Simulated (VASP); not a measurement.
# AgSn4O8 (a cell with a defect) in VASP: further runs

One crystal, AgSn4O8 (a cell with a defect), is run at these levels: PBE; tasks: single point.

Everything below comes from runs of VASP 6.6.1. Logs are shortened: lines on timing, memory, paths and dates and some standing lists are left out, and cuts for length are marked.

**1. The crystal as given**

The cell holds a defect, 13 atoms: a = 5.812 Å, b = 5.812 Å, c = 5.814 Å, α = 108.08°, β = 108.08°, γ = 112.28°.

**2. Single point, PBE**

The input, INCAR:

```
PREC = Accurate ; ENCUT = 520
EDIFF = 1E-6 ; ISMEAR = 0
SIGMA = 0.02 ; LREAL = False
LASPH = True ; NELM = 100
ALGO = Fast ; ISIF = 2
LWAVE = False ; LCHARG = False
GGA = PE ; NBANDS = 70
NELECT = 114.0
```

The input, KPOINTS:

```
Automatic mesh
0
Gamma
  3 3 3
```

The input, POSCAR:

```
AgSn4O8
1.0
   -4.8265175878      0.0000000000      3.2381666811
    4.8265175878      0.0000000000      3.2381666811
    0.0000000000      4.8283675482     -3.2381666811
Sn O Ag
4 8 1
Direct
    0.2333318940      0.7805166813      0.5219952654
    0.7575121925      0.2123959773      0.4780400367
    0.0354600950      0.0150430970      0.0447894651
    0.4692475982      0.4917275743     -0.0447615054
    0.0455621259      0.3327789390      0.3393977330
    0.4321309924      0.7924959902      0.2580609259
    0.9163125631      0.7581898616      0.2149898469
    0.4559285106      0.2143041968      0.1399406721
    0.5733407066      0.8169629412      0.8600171711
    0.0421819038      0.2023524587      0.7850102467
    1.0333044158      0.6751325106      0.7418788989
    0.4924052891      0.2072342574      0.6606671858
    0.6213930706      0.6224909636      0.4999312865
```

Potentials or basis: VASP PAW PBE potentials, release 64 (Sn_d, O, Ag).

Run with:

```
cat potpaw_PBE.64/Sn_d/POTCAR potpaw_PBE.64/O/POTCAR potpaw_PBE.64/Ag/POTCAR > POTCAR
mpirun -np 1 vasp_std > vasp.out
```

OUTCAR:

```text
PREC = Accurate
   ENCUT = 520
   EDIFF = 1E-6
   ISMEAR = 0
   LREAL = False
   LASPH = True
   NELM = 100
   ISIF = 2
   GGA = PE
   NELECT = 114.0

 ion  position               nearest neighbor table
   1  0.233  0.781  0.522-  11 2.06   7 2.06  12 2.06   5 2.12   6 2.19   9 2.20  13 2.76  13 3.27
                             2 3.28   2 3.28   4 3.52   3 3.53   3 3.63   4 3.64
   2  0.758  0.212  0.478-   6 2.06  10 2.06   5 2.06  12 2.12  11 2.19   8 2.20  13 2.76  13 3.27
                             1 3.28   1 3.28   3 3.52   4 3.53   4 3.63   3 3.64
   3  0.035  0.015  0.045-   8 2.06   5 2.06   7 2.06  10 2.12   9 2.19  11 2.19  13 2.77  13 3.25
                             4 3.27   4 3.27   2 3.52   1 3.53   1 3.63   2 3.64
   4  0.469  0.492  0.955-   9 2.06  12 2.06  10 2.06   7 2.12   8 2.19   6 2.19  13 2.77  13 3.25
                             3 3.27   3 3.27   1 3.52   2 3.53   2 3.63   1 3.64
   5  0.046  0.333  0.339-   3 2.06   2 2.06   1 2.12  13 2.78
   6  0.432  0.792  0.258-   2 2.06   1 2.19   4 2.19  13 2.21
   7  0.916  0.758  0.215-   1 2.06   3 2.06   4 2.12
   8  0.456  0.214  0.140-   3 2.06   4 2.19   2 2.20  13 2.21
   9  0.573  0.817  0.860-   4 2.06   3 2.19   1 2.20  13 2.21
  10  0.042  0.202  0.785-   2 2.06   4 2.06   3 2.12
  11  0.033  0.675  0.742-   1 2.06   2 2.19   3 2.19  13 2.21
  12  0.492  0.207  0.661-   4 2.06   1 2.06   2 2.12  13 2.78
  13  0.621  0.622  0.500-   9 2.21   8 2.21   6 2.21  11 2.21   1 2.76   2 2.76   4 2.77   3 2.77
                             5 2.78  12 2.78   3 3.25   4 3.25   2 3.27   1 3.27

  LATTYP: Found a face centered orthorhombic cell.
 ALAT       =     6.4763333622
 B/A-ratio  =     1.4905093107
 C/A-ratio  =     1.4910806094

  Lattice vectors:

 A1 = (   4.8265175878,   4.8283675482,   0.0000000000)
 A2 = (   0.0000000000,   4.8283675482,   3.2381666811)
 A3 = (   4.8265175878,   0.0000000000,   3.2381666811)

Analysis of symmetry for initial positions (statically):
=====================================================================
 Subroutine PRICEL returns:
 Original cell was already a primitive cell.

 Routine SETGRP: Setting up the symmetry group for a
 face centered orthorhombic supercell.

 Subroutine GETGRP returns: Found  1 space group operations
 (whereof  1 operations were pure point group operations)
 out of a pool of  8 trial point group operations.

The static configuration has the point symmetry C_1 .

Analysis of symmetry for dynamics (positions and initial velocities):
=====================================================================
 Subroutine PRICEL returns:
 Original cell was already a primitive cell.

 Routine SETGRP: Setting up the symmetry group for a
 face centered orthorhombic supercell.

 Subroutine GETGRP returns: Found  1 space group operations
 (whereof  1 operations were pure point group operations)
 out of a pool of  8 trial point group operations.

The dynamic configuration has the point symmetry C_1 .

 Subroutine INISYM returns: Found  1 space group operations
 (whereof  1 operations are pure point group operations),
 and found     1 'primitive' translations

----------------------------------------------------------------------------------------

                                     Primitive cell

  volume of cell :     150.9258

  direct lattice vectors                    reciprocal lattice vectors
    -4.826517588  0.000000000  3.238166681    -0.103594360  0.103554668  0.154408358
     4.826517588  0.000000000  3.238166681     0.103594360  0.103554668  0.154408358
     0.000000000  4.828367548 -3.238166681     0.000000000  0.207109337  0.000000000

  length of vectors
     5.812142073  5.812142073  5.813678408     0.212831628  0.212831628  0.207109337

  position of ions in fractional coordinates (direct lattice)
     0.233331894  0.780516681  0.521995265
     0.757512193  0.212395977  0.478040037
     0.035460095  0.015043097  0.044789465
     0.469247598  0.491727574  0.955238495
     0.045562126  0.332778939  0.339397733
     0.432130992  0.792495990  0.258060926
     0.916312563  0.758189862  0.214989847
     0.455928511  0.214304197  0.139940672
     0.573340707  0.816962941  0.860017171
     0.042181904  0.202352459  0.785010247
     0.033304416  0.675132511  0.741878899
     0.492405289  0.207234257  0.660667186
     0.621393071  0.622490964  0.499931287

  ion indices of the primitive-cell ions
   primitive index   ion index
                 1           1
                 2           2
                 3           3
                 4           4
                 5           5
                 6           6
                 7           7
                 8           8
                 9           9
                10          10
                11          11
                12          12
                13          13

----------------------------------------------------------------------------------------

 KPOINTS: Automatic mesh

Automatic generation of k-mesh.
 Grid dimensions read from file:
 generate k-points for:    3    3    3

 Generating k-lattice:

  Cartesian coordinates                     Fractional coordinates (reciprocal lattice)
    -0.034531453  0.034518223  0.051469453     0.333333333  0.000000000  0.000000000
     0.034531453  0.034518223  0.051469453     0.000000000  0.333333333  0.000000000
     0.000000000  0.069036446  0.000000000     0.000000000  0.000000000  0.333333333

  Length of vectors
     0.070943876  0.070943876  0.069036446

  Shift w.r.t. Gamma in fractional coordinates (k-lattice)
     0.000000000  0.000000000  0.000000000

 Subroutine IBZKPT returns following result:
 ===========================================

 Found     14 irreducible k-points:

 Following reciprocal coordinates:
            Coordinates               Weight
  0.000000  0.000000  0.000000      1.000000
  0.333333  0.000000  0.000000      2.000000
  0.000000  0.333333 -0.333333      2.000000
  0.000000 -0.333333  0.000000      2.000000
 -0.333333  0.000000  0.333333      2.000000
  0.333333  0.333333  0.000000      2.000000
  0.333333  0.333333  0.333333      2.000000
 -0.333333  0.333333  0.000000      2.000000
  0.000000  0.000000  0.333333      2.000000
  0.333333  0.000000  0.333333      2.000000
  0.000000  0.333333  0.333333      2.000000
 -0.333333  0.333333  0.333333      2.000000
 -0.333333  0.333333 -0.333333      2.000000
 -0.333333 -0.333333  0.333333      2.000000
   k-points           NKPTS =     14   k-points in BZ     NKDIM =     14   number of bands    NBANDS=     70
   number of dos      NEDOS =    301   number of ions     NIONS =     13
   total plane-waves  NPLWV = 110592
   dimension x,y,z NGX =    48 NGY =   48 NGZ =   48
   dimension x,y,z NGXF=    96 NGYF=   96 NGZF=   96
   ions per type =               4   8   1
   NGX,Y,Z   is equivalent  to a cutoff of  13.73, 13.73, 13.73 a.u.
   NGXF,Y,Z  is equivalent  to a cutoff of  27.46, 27.46, 27.45 a.u.
 SYSTEM =  unknown system
   PREC   = accura    normal or accurate (medium, high low for compatibility)
   ISTART =      0    job   : 0-new  1-cont  2-samecut
   ICHARG =      2    charge: 1-file 2-atom 10-const
   ISPIN  =      1    spin polarized calculation?
   LNONCOLLINEAR =      F non collinear calculations
   LSORBIT =      F    spin-orbit coupling
   LASPH  =      T    aspherical Exc in radial PAW
   ENCUT  =  520.0 eV  38.22 Ry    6.18 a.u.  10.81 10.81 10.81*2*pi/ulx,y,z
   NELM   =    100;   NELMIN=  2; NELMDL= -5     # of ELM steps
   EDIFF  = 0.1E-05   stopping-criterion for ELM
   LREAL  =      F    real-space projection
   EDIFFG = 0.1E-04   stopping-criterion for IOM
   NSW    =      0    number of steps for IOM
   IBRION =     -1    ionic relax: 0-MD 1-quasi-New 2-CG
   NFREE  =      0    steps in history (QN), initial steepest desc. (CG)
   ISIF   =      2    stress and relaxation
   ISYM   =      2    0-nonsym 1-usesym 2-fastsym
   POTIM  = 0.5000    time-step for ionic-motion
   TEBEG  =    0.0;   TEEND  =   0.0 temperature during run
   PSTRESS=    0.0 pullay stress
   NELECT =     114.0000    total number of electrons
   NUPDOWN=      -1.0000    fix difference up-down
   EMIN   =  10.00;   EMAX   =-10.00  energy-range for DOS
   EFERMI =   0.00;   METHOD = LEGACY
   ISMEAR =     0;   SIGMA  =   0.02  broadening in eV -4-tet -1-fermi 0-gaus
   EFERMI_NEDOS =   21; number of points for ismear=-14 and -15
   IALGO  =     68    algorithm
   IMIX   =      4    mixing-type and parameters
     AMIX     =   0.40;   BMIX     =  1.00
     AMIX_MAG =   1.60;   BMIX_MAG =  1.00
  volume/ion in A,a.u.               =      11.61        78.35
  Fermi-wavevector in a.u.,A,eV,Ry     =   1.490923  2.817437 30.243743  2.222852
  Thomas-Fermi vector in A             =   2.603644
   LORBIT       =      0    0 simple, 1 ext, 2 COOP (PROOUT), +10 PAW based schemes
   GGA     = PE    functional components
   LHFCALC =     F    Hartree Fock is set to
   AEXX    =    0.0000 exact exchange contribution
   IVDW    =     0    specifies the selected vdW correction
   LEPSILON=     F    determine dielectric tensor
   LRPA    =     F    only Hartree local field effects (RPA)
 non-spin polarized calculation
 RMM-DIIS sequential band-by-band and
 Gauss-broadening in eV      SIGMA  =   0.02
  energy-cutoff  :      520.00
  volume of cell :      150.93
 maximum number of plane-waves:      4076
 NGX is ok and might be reduce to    48
   NGX = 21   NGY = 21   NGZ = 21

 number of electron     113.9999995 magnetization

 Free energy of the ion-electron system (eV)
  ---------------------------------------------------
  ext. energy  EPLUGINS =         0.00000000
  ---------------------------------------------------
  free energy    TOTEN  =       -81.66472225 eV

  energy without entropy =      -81.66472224  energy(sigma->0) =      -81.66472225

 E-fermi :   8.0399     XC(G=0): -11.6907

 val. band max:        7.9707161326   @ k =  -0.3333   0.3333   0.0000
 cond. band min:       8.1071139451   @ k =   0.0000   0.0000   0.0000
 fundamental gap:      0.1363978125
 Fermi energy:         8.0399054459

 k-point     1 :       0.0000    0.0000    0.0000
  band No.  band energies     occupation
      1     -14.0168      2.00000
      2     -13.7428      2.00000
      3     -13.7176      2.00000
      4     -13.3972      2.00000
      5     -13.3962      2.00000
      6     -13.3480      2.00000
[... 61 lines left out ...]
     68      16.1835      0.00000
     69      17.2334      0.00000

 k-point     2 :       0.3333    0.0000    0.0000
  band No.  band energies     occupation
      1     -13.8651      2.00000
      2     -13.7674      2.00000
      3     -13.6170      2.00000
      4     -13.5039      2.00000
      5     -13.4272      2.00000
      6     -13.3309      2.00000
[... 61 lines left out ...]
     68      16.5270      0.00000
     69      16.7500      0.00000

 k-point     3 :       0.0000    0.3333   -0.3333
  band No.  band energies     occupation
      1     -13.8650      2.00000
      2     -13.7675      2.00000
      3     -13.6170      2.00000
      4     -13.5039      2.00000
      5     -13.4272      2.00000
      6     -13.3309      2.00000
[... 781 lines left out ...]
     68      16.8045      0.00000
     69      17.1818      0.00000

 k-point    14 :      -0.3333   -0.3333    0.3333
  band No.  band energies     occupation
      1     -13.7098      2.00000
      2     -13.7059      2.00000
      3     -13.6415      2.00000
      4     -13.5668      2.00000
      5     -13.5636      2.00000
      6     -13.3767      2.00000
[... 61 lines left out ...]
     68      16.9147      0.00000
     69      16.9769      0.00000
 [bands above 69 left out]

------------------------ aborting loop because EDIFF is reached ----------------------------------------

  FORCE on cell =-STRESS in cart. coord.  units (eV):
  Direction    XX          YY          ZZ          XY          YZ          ZX
  --------------------------------------------------------------------------------------
  -------------------------------------------------------------------------------------
  Total        0.9607358      1.0166883     -2.0430997     -0.0430028     -0.0039240      0.0012793
  in kB       10.1988491     10.7928221    -21.6888601     -0.4565029     -0.0416560      0.0135805
  external PRESSURE =      -0.2323963 kB  Pullay stress =       0.0000000 kB

 VOLUME and BASIS-vectors are now :
 -----------------------------------------------------------------------------
  energy-cutoff  :      520.00
  volume of cell :      150.93
      direct lattice vectors                 reciprocal lattice vectors
    -4.826517588  0.000000000  3.238166681    -0.103594360  0.103554668  0.154408358
     4.826517588  0.000000000  3.238166681     0.103594360  0.103554668  0.154408358
     0.000000000  4.828367548 -3.238166681     0.000000000  0.207109337  0.000000000

 POSITION                                       TOTAL-FORCE (eV/Angst)
 -----------------------------------------------------------------------------------
      2.64100      2.52038      1.59270        -0.018256      0.004514      0.008356
     -2.63101      2.30815      1.59275         0.021346     -0.004621      0.006393
     -0.09854      0.21626      0.01850        -0.006655     -0.018455     -0.009073
      0.10850      4.61224      0.01858         0.005743      0.016770     -0.011592
      1.38626      1.63874      0.12610        -0.009228      0.002418      0.022270
      1.73931      1.24601      3.12990        -0.009612     -0.020412     -0.025849
     -0.76318      1.03805      4.72615        -0.000161      0.005078     -0.022805
     -1.16620      0.67568      1.71717        -0.017418      0.012629      0.024260
      1.17585      4.15248      1.71716         0.018943     -0.011206      0.025369
      0.77307      3.79032     -1.75015         0.000096     -0.003758     -0.023443
      3.09779      3.58206     -0.10829         0.009037      0.020365     -0.027224
     -1.37638      3.18994      0.12620         0.008438     -0.004138      0.021331
      0.00530      2.41385      2.40904        -0.002273      0.000816      0.012008
 -----------------------------------------------------------------------------------
    total drift:                                0.000219     -0.000070     -0.000436

  FREE ENERGIE OF THE ION-ELECTRON SYSTEM (eV)
  ---------------------------------------------------
  free  energy   TOTEN  =       -81.6647222522 eV

  energy  without entropy=      -81.6647222416  energy(sigma->0) =      -81.66472225
```

Wall time 2.3 min (1 thread of Intel Xeon 6975P-C (Granite Rapids), shared host); peak memory 0.37 GiB.

Results:

```yaml
Free_energy: -81.6647 eV
Largest_force: 0.035 eV/Å
Band_gap_on_the_k_mesh: 0.14 eV, indirect (least direct gap 0.84 eV)
```

Forces on the atoms (eV/Å):
```
Sn  -0.018  0.005  0.008
Sn   0.021 -0.005  0.006
Sn  -0.007 -0.018 -0.009
Sn   0.006  0.017 -0.012
O   -0.009  0.002  0.022
O   -0.010 -0.020 -0.026
O    0.000  0.005 -0.023
O   -0.017  0.013  0.024
O    0.019 -0.011  0.025
O    0.000 -0.004 -0.023
O    0.009  0.020 -0.027
O    0.008 -0.004  0.021
Ag  -0.002  0.001  0.012
```

Caveat: the k mesh is coarse (spacing up to 0.45 Å⁻¹), so the values aren't converged; the cell carries a net charge on a neutralising background, which shifts energy and pressure; the cell is charged against a uniform background, so pressure and absolute levels hang on convention; spin-orbit coupling is left out, which moves the levels of the heavy elements.

[end of part 1 of 4]
